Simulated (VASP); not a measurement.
# Cu3Pt (P1) in VASP: notebook

Cu3Pt is run at these levels: LDA; tasks: single point.

Program: VASP 6.6.1. These are calculated values, not measurements. Logs are shortened: lines on timing, memory, paths and dates and some standing lists are left out, and cuts for length are marked.

### Step 1. The cell of the first run

The typed cell holds 4 atoms: a = 3.710 Å, b = 3.710 Å, c = 3.710 Å, α = 90.00°, β = 90.00°, γ = 90.00°.

### Step 2. Single point, LDA

Contents of INCAR:

```
SYSTEM = Cu3Pt
ALGO = Normal
EDIFF = 1E-6
ENCUT = 600
GGA_COMPAT = .FALSE.
ISIF = 2
ISMEAR = 1
LASPH = .TRUE.
LCHARG = .TRUE.
LELF = .TRUE.
LREAL = .FALSE.
LVHAR = .TRUE.
LWAVE = .FALSE.
NBANDS = 30
NELM = 120
PREC = Accurate
SIGMA = 0.1
```

Contents of KPOINTS:

```
k-points
0
G
  3 3 3
  0 0 0
```

Contents of POSCAR:

```
Cu3Pt
1.0
    3.7100000000      0.0000000000      0.0000000000
    0.0000000000      3.7100000000      0.0000000000
    0.0000000000      0.0000000000      3.7100000000
Cu Pt
3 1
Direct
    0.0162347186      0.4908696779      0.4762832877
    0.4869109311      0.0161255009      0.5018183749
    0.4925449668      0.4994900903      0.0016794895
    0.0014037266     -0.0021124844      0.0065860244
```

Potentials or basis: VASP PAW LDA potentials, release 64 (Cu, Pt).

Run with:

```sh
$ cat potpaw_LDA.64/Cu/POTCAR potpaw_LDA.64/Pt/POTCAR > POTCAR
$ mpirun -np 1 vasp_std > vasp.out
```

OUTCAR:

```text
SYSTEM = Cu3Pt
   EDIFF = 1E-6
   ENCUT = 600
   ISIF = 2
   ISMEAR = 1
   LASPH = .TRUE.
   LREAL = .FALSE.
   NELM = 120
   PREC = Accurate

 ion  position               nearest neighbor table
   1  0.016  0.491  0.476-   2 2.48   3 2.49   4 2.53   4 2.56   2 2.62   3 2.62   3 2.63   2 2.64
                             4 2.69   4 2.72   3 2.75   2 2.77
   2  0.487  0.016  0.502-   1 2.48   4 2.57   3 2.58   3 2.58   4 2.60   1 2.62   1 2.64   4 2.65
                             3 2.67   3 2.67   4 2.67   1 2.77
   3  0.493  0.499  0.002-   1 2.49   2 2.58   2 2.58   4 2.60   4 2.60   1 2.62   1 2.63   4 2.64
                             4 2.65   2 2.67   2 2.67   1 2.75
   4  0.001  0.998  0.007-   1 2.53   1 2.56   2 2.57   3 2.60   2 2.60   3 2.60   3 2.64   2 2.65
                             3 2.65   2 2.67   1 2.69   1 2.72

  LATTYP: Found a simple cubic cell.
 ALAT       =     3.7100000000

  Lattice vectors:

 A1 = (   3.7100000000,   0.0000000000,   0.0000000000)
 A2 = (   0.0000000000,   3.7100000000,   0.0000000000)
 A3 = (   0.0000000000,   0.0000000000,   3.7100000000)

Analysis of symmetry for initial positions (statically):
=====================================================================
 Subroutine PRICEL returns:
 Original cell was already a primitive cell.

 Routine SETGRP: Setting up the symmetry group for a
 simple cubic supercell.

 Subroutine GETGRP returns: Found  1 space group operations
 (whereof  1 operations were pure point group operations)
 out of a pool of 48 trial point group operations.

The static configuration has the point symmetry C_1 .

Analysis of symmetry for dynamics (positions and initial velocities):
=====================================================================
 Subroutine PRICEL returns:
 Original cell was already a primitive cell.

 Routine SETGRP: Setting up the symmetry group for a
 simple cubic supercell.

 Subroutine GETGRP returns: Found  1 space group operations
 (whereof  1 operations were pure point group operations)
 out of a pool of 48 trial point group operations.

The dynamic configuration has the point symmetry C_1 .

 Subroutine INISYM returns: Found  1 space group operations
 (whereof  1 operations are pure point group operations),
 and found     1 'primitive' translations

----------------------------------------------------------------------------------------

                                     Primitive cell

  volume of cell :      51.0648
[... 82 lines left out ...]
   EDIFF  = 0.1E-05   stopping-criterion for ELM
   LREAL  =      F    real-space projection
   EDIFFG = 0.1E-04   stopping-criterion for IOM
   NSW    =      0    number of steps for IOM
   IBRION =     -1    ionic relax: 0-MD 1-quasi-New 2-CG
   NFREE  =      0    steps in history (QN), initial steepest desc. (CG)
   ISIF   =      2    stress and relaxation
   ISYM   =      2    0-nonsym 1-usesym 2-fastsym
   POTIM  = 0.5000    time-step for ionic-motion
   TEBEG  =    0.0;   TEEND  =   0.0 temperature during run
   PSTRESS=    0.0 pullay stress
   NELECT =      43.0000    total number of electrons
   NUPDOWN=      -1.0000    fix difference up-down
   EMIN   =  10.00;   EMAX   =-10.00  energy-range for DOS
   EFERMI =   0.00;   METHOD = LEGACY
   ISMEAR =     1;   SIGMA  =   0.10  broadening in eV -4-tet -1-fermi 0-gaus
   EFERMI_NEDOS =   21; number of points for ismear=-14 and -15
   IALGO  =     38    algorithm
   IMIX   =      4    mixing-type and parameters
     AMIX     =   0.40;   BMIX     =  1.00
     AMIX_MAG =   1.60;   BMIX_MAG =  1.00
  volume/ion in A,a.u.               =      12.77        86.15
  Fermi-wavevector in a.u.,A,eV,Ry     =   1.545932  2.921388 32.516645  2.389906
  Thomas-Fermi vector in A             =   2.651240
   LORBIT       =      0    0 simple, 1 ext, 2 COOP (PROOUT), +10 PAW based schemes
   GGA     = CA    functional components
   LHFCALC =     F    Hartree Fock is set to
   AEXX    =    0.0000 exact exchange contribution
   IVDW    =     0    specifies the selected vdW correction
   LEPSILON=     F    determine dielectric tensor
   LRPA    =     F    only Hartree local field effects (RPA)
 non-spin polarized calculation
 Methfessel and Paxton  Order N= 1 SIGMA  =   0.10
  energy-cutoff  :      600.00
  volume of cell :       51.06
 maximum number of plane-waves:      1743
 NGX is ok and might be reduce to    30
   NGX = 15   NGY = 15   NGZ = 15

 number of electron      43.0000015 magnetization

 Free energy of the ion-electron system (eV)
  ---------------------------------------------------
  ext. energy  EPLUGINS =         0.00000000
  ---------------------------------------------------
  free energy    TOTEN  =       -21.90134744 eV

  energy without entropy =      -21.88965478  energy(sigma->0) =      -21.89744989

 E-fermi :   8.3635     XC(G=0): -13.1941

 val. band max:        8.3521465287   @ k =   0.0000   0.3333   0.3333
 cond. band min:       9.2861629288   @ k =   0.0000   0.3333   0.3333
 fundamental gap:      0.9340164001
 Fermi energy:         8.3635379904

 k-point     1 :       0.0000    0.0000    0.0000
  band No.  band energies     occupation
      1      -1.2141      2.00000
      2       2.5356      2.00000
      3       2.5491      2.00000
      4       3.3587      2.00000
      5       3.3916      2.00000
      6       3.3977      2.00000
[... 451 lines left out ...]
     29      23.1247      0.00000
     30      23.1510      0.00000

------------------------ aborting loop because EDIFF is reached ----------------------------------------

  FORCE on cell =-STRESS in cart. coord.  units (eV):
  Direction    XX          YY          ZZ          XY          YZ          ZX
  --------------------------------------------------------------------------------------
  -------------------------------------------------------------------------------------
  Total       -3.2541230     -3.0981115     -3.2114584     -0.1199657      0.1186333     -0.0595087
  in kB     -102.0993115    -97.2043929   -100.7606938     -3.7639688      3.7221626     -1.8671081
  external PRESSURE =    -100.0214661 kB  Pullay stress =       0.0000000 kB

 VOLUME and BASIS-vectors are now :
 -----------------------------------------------------------------------------
  energy-cutoff  :      600.00
  volume of cell :       51.06
      direct lattice vectors                 reciprocal lattice vectors
     3.710000000  0.000000000  0.000000000     0.269541779  0.000000000  0.000000000
     0.000000000  3.710000000  0.000000000     0.000000000  0.269541779  0.000000000
     0.000000000  0.000000000  3.710000000     0.000000000  0.000000000  0.269541779

 POSITION                                       TOTAL-FORCE (eV/Angst)
 -----------------------------------------------------------------------------------
      0.06023      1.82113      1.76701        -0.424672      0.337020      0.731973
      1.80644      0.05983      1.86175         0.497412     -0.329835      0.131835
      1.82734      1.85311      0.00623         0.366900      0.110137     -0.206016
      0.00521      3.70216      0.02443        -0.439641     -0.117322     -0.657792
 -----------------------------------------------------------------------------------
    total drift:                               -0.000290      0.000244     -0.000509

  FREE ENERGIE OF THE ION-ELECTRON SYSTEM (eV)
  ---------------------------------------------------
  free  energy   TOTEN  =       -21.9013474441 eV

  energy  without entropy=      -21.8896547773  energy(sigma->0) =      -21.89744989
```

Run time: 34 s. Hardware: 1 thread of Intel Xeon 8259CL, shared host; peak memory 0.16 GiB.

Results:

| Quantity | Value |
| --- | --- |
| Free energy | -21.9013 eV |
| Pressure | -10.0 GPa |
| Largest force | 0.911 eV/Å |
| Band gap on the k mesh | zero (an odd number of electrons rules out a gap without spin polarisation) |

Forces on the atoms (eV/Å):
```
Cu  -0.425  0.337  0.732
Cu   0.497 -0.330  0.132
Cu   0.367  0.110 -0.206
Pt  -0.440 -0.117 -0.658
```

Stress tensor (GPa, compression positive):
```
-10.21  -0.38  -0.19
 -0.38  -9.72   0.37
 -0.19   0.37 -10.08
```

Caveat: the k points lie up to 0.56 Å⁻¹ apart, too coarse for converged energies and pressures of a metal; spin-orbit coupling is left out, which moves the levels of the heavy elements.

### Step 3. Single point, LDA

Contents of INCAR:

```
SYSTEM = Cu3Pt
  ALGO = Normal
  EDIFF = 1E-6
  ENCUT = 600
  GGA_COMPAT = .False.
  ISIF = 2
  ISMEAR = 1
  LASPH = .True.
  LCHARG = .False.
  LREAL = .False.
  LWAVE = .False.
  NBANDS = 30
  NELM = 120
  PREC = Accurate
  SIGMA = 0.1
```

Contents of KPOINTS:

```
k-points
0
Gamma
  3 3 3
  0 0 0
```

Contents of POSCAR:

```
Cu3Pt
1.0
    3.7100000000      0.0000000000      0.0000000000
    0.0000000000      3.7100000000      0.0000000000
    0.0000000000      0.0000000000      3.7100000000
Cu Pt
3 1
Direct
    0.0173064100      0.4902871710      0.4747437581
    0.4860810703      0.0172090557      0.5019767893
    0.4920898454      0.4994773049      0.0017563419
    0.0014732037     -0.0022715284      0.0070108718
```

Potentials or basis: VASP PAW LDA potentials, release 64 (Cu, Pt).

Run with:

```sh
$ cat potpaw_LDA.64/Cu/POTCAR potpaw_LDA.64/Pt/POTCAR > POTCAR
$ mpirun -np 1 vasp_std > vasp.out
```

It took 32 s on 1 thread of Intel Xeon 8259CL, shared host; peak memory 0.16 GiB.

It converged, with:

```
Free energy            : -21.8898 eV
Pressure               : -9.8 GPa
Largest force          : 0.975 eV/Å
Band gap on the k mesh : zero (an odd number of electrons rules out a gap without spin polarisation)
```

Forces in eV/Å, atoms in the order of the input:
```
Cu  -0.457  0.363  0.781
Cu   0.532 -0.355  0.140
Cu   0.392  0.117 -0.221
Pt  -0.467 -0.125 -0.701
```

Stress tensor (GPa, compression positive):
```
-10.08  -0.43  -0.21
 -0.43  -9.52   0.42
 -0.21   0.42  -9.93
```

Levels at points of the mesh, in eV from the Fermi level:
```csv
k point,band 20,band 21,band 22,band 23,band 24,band 25
"(0.00, 0.00, 0.00)",-0.54,-0.54,1.53,1.55,1.57,6.73
```

Caveat: the k points lie up to 0.56 Å⁻¹ apart, too coarse for converged energies and pressures of a metal; spin-orbit coupling is left out, which moves the levels of the heavy elements.

The gap in the log of VASP goes by the Fermi energy; the results here count the filled bands.